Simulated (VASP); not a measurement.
# TiAu (Pm-3m) in VASP: further runs

One crystal, TiAu, is run at these levels: PBEsol+D4; tasks: single point.

Everything below comes from runs of VASP 6.6.1. Logs are shortened: lines on timing, memory, paths and dates and some standing lists are left out, and cuts for length are marked.

### 1 The structure

Symmetry: Pm-3m, No. 221, cubic system. The conventional cell has a = 3.064 Å, b = 3.064 Å, c = 3.064 Å, α = 90.00°, β = 90.00°, γ = 90.00°. Around Ti (site symmetry m-3m) lie 8 Au at 2.65 Å. Au (site symmetry m-3m) has 8 Ti at 2.65 Å as nearest neighbours.

Measurements of this composition are mostly on another form, of space group No. 51.

### 2 Single point, PBEsol+D4

The input, INCAR:

```
SYSTEM = TiAu
ALGO = Normal ; EDIFF = 1E-6
ENCUT = 520 ; GGA = PS
ISIF = 2 ; ISMEAR = -1
IVDW = 13 ; LASPH = .TRUE.
LCHARG = .FALSE. ; LREAL = .FALSE.
LWAVE = .FALSE. ; NBANDS = 18
NELM = 100 ; PREC = Accurate
SIGMA = 0.1
```

The input, KPOINTS:

```
k-points
0
G
  7 7 7
  0 0 0
```

The input, POSCAR:

```
TiAu
1.0
    3.0644851119      0.0000000000      0.0000000000
    0.0000000000      3.0644851119      0.0000000000
    0.0000000000      0.0000000000      3.0644851119
Ti Au
1 1
Direct
    0.5000000000      0.5000000000      0.5000000000
    0.0000000000      0.0000000000      0.0000000000
```

Potentials or basis: VASP PAW PBE potentials, release 64 (Ti_sv, Au).

Launch:

```
cat potpaw_PBE.64/Ti_sv/POTCAR potpaw_PBE.64/Au/POTCAR > POTCAR
mpirun -np 1 vasp_std > vasp.out
```

OUTCAR:

```text
SYSTEM = TiAu
   EDIFF = 1E-6
   ENCUT = 520
   GGA = PS
   ISIF = 2
   ISMEAR = -1
   IVDW = 13
   LASPH = .TRUE.
   LREAL = .FALSE.
   NELM = 100
   PREC = Accurate

 ion  position               nearest neighbor table
   1  0.500  0.500  0.500-   2 2.65   2 2.65   2 2.65   2 2.65   2 2.65   2 2.65   2 2.65   2 2.65

   2  0.000  0.000  0.000-   1 2.65   1 2.65   1 2.65   1 2.65   1 2.65   1 2.65   1 2.65   1 2.65

  LATTYP: Found a simple cubic cell.
 ALAT       =     3.0644851119

  Lattice vectors:

 A1 = (   3.0644851119,   0.0000000000,   0.0000000000)
 A2 = (   0.0000000000,   3.0644851119,   0.0000000000)
 A3 = (   0.0000000000,   0.0000000000,   3.0644851119)

Analysis of symmetry for initial positions (statically):
=====================================================================
 Subroutine PRICEL returns:
 Original cell was already a primitive cell.

 Routine SETGRP: Setting up the symmetry group for a
 simple cubic supercell.

 Subroutine GETGRP returns: Found 48 space group operations
 (whereof 48 operations were pure point group operations)
 out of a pool of 48 trial point group operations.

The static configuration has the point symmetry O_h .

Analysis of symmetry for dynamics (positions and initial velocities):
=====================================================================
 Subroutine PRICEL returns:
 Original cell was already a primitive cell.

 Routine SETGRP: Setting up the symmetry group for a
 simple cubic supercell.

 Subroutine GETGRP returns: Found 48 space group operations
 (whereof 48 operations were pure point group operations)
 out of a pool of 48 trial point group operations.

The dynamic configuration has the point symmetry O_h .

 Subroutine INISYM returns: Found 48 space group operations
 (whereof 48 operations are pure point group operations),
 and found     1 'primitive' translations

----------------------------------------------------------------------------------------

                                     Primitive cell

  volume of cell :      28.7788

  direct lattice vectors                    reciprocal lattice vectors
     3.064485112  0.000000000  0.000000000     0.326319092  0.000000000  0.000000000
     0.000000000  3.064485112  0.000000000     0.000000000  0.326319092  0.000000000
     0.000000000  0.000000000  3.064485112     0.000000000  0.000000000  0.326319092

  length of vectors
     3.064485112  3.064485112  3.064485112     0.326319092  0.326319092  0.326319092

  position of ions in fractional coordinates (direct lattice)
     0.500000000  0.500000000  0.500000000
     0.000000000  0.000000000  0.000000000

  ion indices of the primitive-cell ions
   primitive index   ion index
                 1           1
                 2           2

----------------------------------------------------------------------------------------

 KPOINTS: k-points

Automatic generation of k-mesh.
 Grid dimensions read from file:
 generate k-points for:    7    7    7

 Generating k-lattice:

  Cartesian coordinates                     Fractional coordinates (reciprocal lattice)
     0.046617013  0.000000000  0.000000000     0.142857143  0.000000000  0.000000000
     0.000000000  0.046617013  0.000000000     0.000000000  0.142857143  0.000000000
     0.000000000  0.000000000  0.046617013     0.000000000  0.000000000  0.142857143

  Length of vectors
     0.046617013  0.046617013  0.046617013

  Shift w.r.t. Gamma in fractional coordinates (k-lattice)
     0.000000000  0.000000000  0.000000000

 Subroutine IBZKPT returns following result:
 ===========================================

 Found     20 irreducible k-points:

 Following reciprocal coordinates:
            Coordinates               Weight
  0.000000  0.000000  0.000000      1.000000
  0.142857  0.000000  0.000000      6.000000
  0.285714  0.000000  0.000000      6.000000
  0.428571  0.000000  0.000000      6.000000
  0.142857  0.142857  0.000000     12.000000
  0.285714  0.142857  0.000000     24.000000
[... 12 lines left out ...]
  0.428571  0.428571  0.285714     24.000000
  0.428571  0.428571  0.428571      8.000000
   k-points           NKPTS =     20   k-points in BZ     NKDIM =     20   number of bands    NBANDS=     18
   number of dos      NEDOS =    301   number of ions     NIONS =      2
   total plane-waves  NPLWV =  13824
   dimension x,y,z NGX =    24 NGY =   24 NGZ =   24
   dimension x,y,z NGXF=    48 NGYF=   48 NGZF=   48
   ions per type =               1   1
   NGX,Y,Z   is equivalent  to a cutoff of  13.02, 13.02, 13.02 a.u.
   NGXF,Y,Z  is equivalent  to a cutoff of  26.04, 26.04, 26.04 a.u.
 SYSTEM =  TiAu
   PREC   = accura    normal or accurate (medium, high low for compatibility)
   ISTART =      0    job   : 0-new  1-cont  2-samecut
   ICHARG =      2    charge: 1-file 2-atom 10-const
   ISPIN  =      1    spin polarized calculation?
   LNONCOLLINEAR =      F non collinear calculations
   LSORBIT =      F    spin-orbit coupling
   LASPH  =      T    aspherical Exc in radial PAW
   ENCUT  =  520.0 eV  38.22 Ry    6.18 a.u.   5.70  5.70  5.70*2*pi/ulx,y,z
   NELM   =    100;   NELMIN=  2; NELMDL= -5     # of ELM steps
   EDIFF  = 0.1E-05   stopping-criterion for ELM
   LREAL  =      F    real-space projection
   EDIFFG = 0.1E-04   stopping-criterion for IOM
   NSW    =      0    number of steps for IOM
   IBRION =     -1    ionic relax: 0-MD 1-quasi-New 2-CG
   NFREE  =      0    steps in history (QN), initial steepest desc. (CG)
   ISIF   =      2    stress and relaxation
   ISYM   =      2    0-nonsym 1-usesym 2-fastsym
   POTIM  = 0.5000    time-step for ionic-motion
   TEBEG  =    0.0;   TEEND  =   0.0 temperature during run
   PSTRESS=    0.0 pullay stress
   NELECT =      23.0000    total number of electrons
   NUPDOWN=      -1.0000    fix difference up-down
   EMIN   =  10.00;   EMAX   =-10.00  energy-range for DOS
   EFERMI =   0.00;   METHOD = LEGACY
   ISMEAR =    -1;   SIGMA  =   0.10  broadening in eV -4-tet -1-fermi 0-gaus
   EFERMI_NEDOS =   21; number of points for ismear=-14 and -15
   IALGO  =     38    algorithm
   IMIX   =      4    mixing-type and parameters
     AMIX     =   0.40;   BMIX     =  1.00
     AMIX_MAG =   1.60;   BMIX_MAG =  1.00
  volume/ion in A,a.u.               =      14.39        97.10
  Fermi-wavevector in a.u.,A,eV,Ry     =   1.519241  2.870949 31.403503  2.308092
  Thomas-Fermi vector in A             =   2.628253
   LORBIT       =      0    0 simple, 1 ext, 2 COOP (PROOUT), +10 PAW based schemes
   GGA     = PS    functional components
   LHFCALC =     F    Hartree Fock is set to
   AEXX    =    0.0000 exact exchange contribution
   IVDW    =    13    specifies the selected vdW correction
   LEPSILON=     F    determine dielectric tensor
   LRPA    =     F    only Hartree local field effects (RPA)
 non-spin polarized calculation
  energy-cutoff  :      520.00
  volume of cell :       28.78
 maximum number of plane-waves:       787
 NGX is ok and might be reduce to    24
   NGX = 11   NGY = 11   NGZ = 11

 number of electron      23.0000006 magnetization

 Free energy of the ion-electron system (eV)
  ---------------------------------------------------
  ext. energy  EPLUGINS =         0.00000000
  ---------------------------------------------------
  free energy    TOTEN  =       -12.57978421 eV

  energy without entropy =      -12.47666730  energy(sigma->0) =      -12.52822576

 E-fermi :  11.8385     XC(G=0): -13.2648

 val. band max:       11.7822711543   @ k =   0.2857   0.1429   0.1429
 cond. band min:      11.8428105057   @ k =   0.2857   0.1429   0.1429
 fundamental gap:      0.0605393515
 Fermi energy:        11.8384545073

 k-point     1 :       0.0000    0.0000    0.0000
  band No.  band energies     occupation
      1     -45.0819      2.00000
      2     -21.3556      2.00000
      3     -21.3556      2.00000
      4     -21.3556      2.00000
      5       1.8845      2.00000
      6       4.2221      2.00000
[... 10 lines left out ...]
     17      19.3929      0.00000
     18      19.3929      0.00000

 k-point     2 :       0.1429    0.0000    0.0000
  band No.  band energies     occupation
      1     -45.0768      2.00000
      2     -21.4069      2.00000
      3     -21.3534      2.00000
      4     -21.3534      2.00000
      5       2.3021      2.00000
      6       4.3553      2.00000
[... 10 lines left out ...]
     17      20.5776      0.00000
     18      20.5776      0.00000

 k-point     3 :       0.2857    0.0000    0.0000
  band No.  band energies     occupation
      1     -45.0655      2.00000
      2     -21.5208      2.00000
      3     -21.3486      2.00000
      4     -21.3486      2.00000
      5       3.3418      2.00000
      6       4.6887      2.00000
[... 10 lines left out ...]
     17      23.1330      0.00000
     18      23.1330      0.00000

 k-point     4 :       0.4286    0.0000    0.0000
  band No.  band energies     occupation
      1     -45.0563      2.00000
      2     -21.6108      2.00000
      3     -21.3447      2.00000
      4     -21.3447      2.00000
      5       4.2201      2.00000
      6       5.0027      2.00000
[... 10 lines left out ...]
     17      25.9929      0.00000
     18      25.9929      0.00000

 k-point     5 :       0.1429    0.1429    0.0000
  band No.  band energies     occupation
      1     -45.0720      2.00000
      2     -21.4098      2.00000
      3     -21.3966      2.00000
      4     -21.3507      2.00000
      5       2.6929      2.00000
      6       4.5433      2.00000
[... 10 lines left out ...]
     17      19.2221      0.00000
     18      21.3988      0.00000

 k-point     6 :       0.2857    0.1429    0.0000
  band No.  band energies     occupation
      1     -45.0611      2.00000
      2     -21.5141      2.00000
      3     -21.3941      2.00000
      4     -21.3445      2.00000
      5       3.6229      2.00000
      6       4.8728      2.00000
[... 10 lines left out ...]
     17      21.0448      0.00000
     18      23.5034      0.00000

 k-point     7 :       0.4286    0.1429    0.0000
  band No.  band energies     occupation
      1     -45.0523      2.00000
      2     -21.6008      2.00000
      3     -21.3878      2.00000
      4     -21.3395      2.00000
      5       4.3644      2.00000
      6       5.2209      2.00000
[... 10 lines left out ...]
     17      22.9532      0.00000
     18      25.6988      0.00000

 k-point     8 :       0.2857    0.2857    0.0000
  band No.  band energies     occupation
      1     -45.0512      2.00000
      2     -21.5072      2.00000
      3     -21.4871      2.00000
      4     -21.3352      2.00000
      5       4.0772      2.00000
      6       5.0140      2.00000
[... 10 lines left out ...]
     17      19.1832      0.00000
     18      24.6918      0.00000
[... 145 lines left out ...]
     17      19.8381      0.00000
     18      23.1776      0.00000

 k-point    16 :       0.4286    0.4286    0.1429
  band No.  band energies     occupation
      1     -45.0316      2.00000
      2     -21.5595      2.00000
      3     -21.5566      2.00000
      4     -21.3647      2.00000
      5       4.4827      2.00000
      6       4.7436      2.00000
[... 10 lines left out ...]
     17      18.3380      0.00000
     18      21.5401      0.00000

 k-point    17 :       0.2857    0.2857    0.2857
  band No.  band energies     occupation
      1     -45.0372      2.00000
      2     -21.4844      2.00000
      3     -21.4808      2.00000
      4     -21.4808      2.00000
      5       5.1534      2.00000
      6       5.6833      2.00000
[... 10 lines left out ...]
     17      19.4137      0.00000
     18      19.4137      0.00000

 k-point    18 :       0.4286    0.2857    0.2857
  band No.  band energies     occupation
      1     -45.0294      2.00000
      2     -21.5623      2.00000
      3     -21.4774      2.00000
      4     -21.4700      2.00000
      5       4.9584      2.00000
      6       5.4865      2.00000
[... 10 lines left out ...]
     17      19.0421      0.00000
     18      21.3544      0.00000

 k-point    19 :       0.4286    0.4286    0.2857
  band No.  band energies     occupation
      1     -45.0216      2.00000
      2     -21.5537      2.00000
      3     -21.5532      2.00000
      4     -21.4679      2.00000
      5       4.8485      2.00000
      6       5.4031      2.00000
[... 10 lines left out ...]
     17      17.6863      0.00000
     18      21.2828      0.00000

 k-point    20 :       0.4286    0.4286    0.4286
  band No.  band energies     occupation
      1     -45.0136      2.00000
      2     -21.5504      2.00000
      3     -21.5504      2.00000
      4     -21.5483      2.00000
      5       5.0936      2.00000
      6       5.2337      2.00000
[... 10 lines left out ...]
     17      19.8908      0.00000
     18      19.8908      0.00000

------------------------ aborting loop because EDIFF is reached ----------------------------------------

  DFT-D4 for vdW energy calculation

  Edisp (eV):   -0.58258

  FORCE on cell =-STRESS in cart. coord.  units (eV):
  Direction    XX          YY          ZZ          XY          YZ          ZX
  --------------------------------------------------------------------------------------
  -------------------------------------------------------------------------------------
  Total       5.31748     5.31748     5.31748     0.00000     0.00000    -0.00000
  in kB     296.03570   296.03570   296.03570     0.00000     0.00000    -0.00000
  external pressure =      296.04 kB  Pullay stress =        0.00 kB

 VOLUME and BASIS-vectors are now :
 -----------------------------------------------------------------------------
  energy-cutoff  :      520.00
  volume of cell :       28.78
      direct lattice vectors                 reciprocal lattice vectors
     3.064485112  0.000000000  0.000000000     0.326319092  0.000000000  0.000000000
     0.000000000  3.064485112  0.000000000     0.000000000  0.326319092  0.000000000
     0.000000000  0.000000000  3.064485112     0.000000000  0.000000000  0.326319092

 POSITION                                       TOTAL-FORCE (eV/Angst)
 -----------------------------------------------------------------------------------
      1.53224      1.53224      1.53224         0.000000      0.000000      0.000000
      0.00000      0.00000      0.00000         0.000000      0.000000      0.000000
 -----------------------------------------------------------------------------------
    total drift:                                0.000000      0.000000     -0.000000

  FREE ENERGIE OF THE ION-ELECTRON SYSTEM (eV)
  ---------------------------------------------------
  free  energy   TOTEN  =       -13.1623618971 eV

  energy  without entropy=      -13.0592449838  energy(sigma->0) =      -13.11080344
```

Wall time 4.3 s (1 thread of Intel Xeon 6975P-C (Granite Rapids), shared host); peak memory 0.14 GiB.

Results:

```
Free energy                : -13.1624 eV
Pressure                   : 29.6 GPa
Band gap on the k mesh     : none (metal or under the smearing width)
Dispersion energy per atom : -0.291 eV
```

Caveat: the pressure on the cell as given is tens of GPa; the PAW data sets were made with another functional, which shifts forces and pressure a little; pairwise dispersion overbinds metals, which lowers pressure and volume.

### 3 Single point, PBEsol+D4

This run uses another cell than the first one, of 14.93 Å³/atom, 1.037 times its volume.

The input, INCAR:

```
PREC = Accurate ; ENCUT = 520
EDIFF = 1E-6 ; ISMEAR = -1
SIGMA = 0.1 ; LREAL = False
LASPH = True ; NELM = 80
ALGO = Normal ; ISIF = 2
LWAVE = False ; LCHARG = False
GGA = PS ; IVDW = 13
NBANDS = 18
```

The input, KPOINTS:

```
Automatic mesh
0
Gamma
  7 7 7
```

The input, POSCAR:

```
TiAu
1.0
    3.1021868319      0.0000000000      0.0000000000
    0.0000000000      3.1021868319      0.0000000000
    0.0000000000      0.0000000000      3.1021868319
Ti Au
1 1
Direct
    0.5000000000      0.5000000000      0.5000000000
    0.0000000000      0.0000000000      0.0000000000
```

Potentials or basis: VASP PAW PBE potentials, release 64 (Ti_sv, Au).

Launch:

```
cat potpaw_PBE.64/Ti_sv/POTCAR potpaw_PBE.64/Au/POTCAR > POTCAR
mpirun -np 1 vasp_std > vasp.out
```

Wall time 4.2 s (1 thread of Intel Xeon 6975P-C (Granite Rapids), shared host); peak memory 0.14 GiB.

Results (log left out):

```yaml
Free_energy: -13.3277 eV
Pressure: 19.6 GPa
Band_gap_on_the_k_mesh: none (metal or under the smearing width)
Dispersion_energy_per_atom: -0.281 eV
```

Levels at points of the mesh, in eV from the Fermi level:
```tsv
k point	band 10	band 11	band 12	band 13	band 14	band 15
(0.00, 0.00, 0.00)	-4.87	0.37	0.37	2.41	2.41	2.41
```

Caveat: so large a pressure means that the cell lies far from this level's equilibrium, or that cutoff or potentials fall short; the potentials were made for another functional, which shifts forces and pressure; pairwise dispersion overbinds metals, which lowers pressure and volume. Spin-orbit coupling is left out, which matters for the levels of Au.
